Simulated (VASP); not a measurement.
The cell holds one Cu (fcc) (100) slab, with vacuum along c, ions free to move until forces fall under 0.03 eV/Å, no reconstruction beyond this cell, dipole correction on.

Here is the system:

```
Cu
1.0
    2.56786     0.00000     0.00000
    0.00000     2.56786     0.00000
    0.00000     0.00000    29.61536
Cu
8
Direct
  0.50000   0.00000   0.28618
  0.00000   0.50000   0.34576
  0.50000   0.00000   0.40751
  0.00000   0.50000   0.46926
  0.50000   0.00000   0.53074
  0.00000   0.50000   0.59249
  0.50000   0.00000   0.65424
  0.00000   0.50000   0.71382
```

Computed with PBE GGA, VASP's PBE PAW potentials (set 64) (plane waves; VASP). Numerical set-up: 400 eV cut-off, 11×11×1 Γ-centred mesh, first-order Methfessel-Paxton smearing of 0.10 eV, potentials Cu.

Slab and bulk use different k-meshes, so the surface energy is good to a few per cent at best.

```
Item                                                        Result
------------------------  ----------------------------------------
surface energy                                           1.37 J/m²
work function                                              4.54 eV
band gap (on the k-mesh)  none (metal, semimetal or under 0.01 eV)
```

Measured: work function 4.73 eV (computed value off by -0.19 eV), as given by Abhirup Patra et al., Proceedings of the National Academy of Sciences (2017), arXiv:1702.08515.

The cell is a thin slab with vacuum, built from Cu (fcc): (100) face.
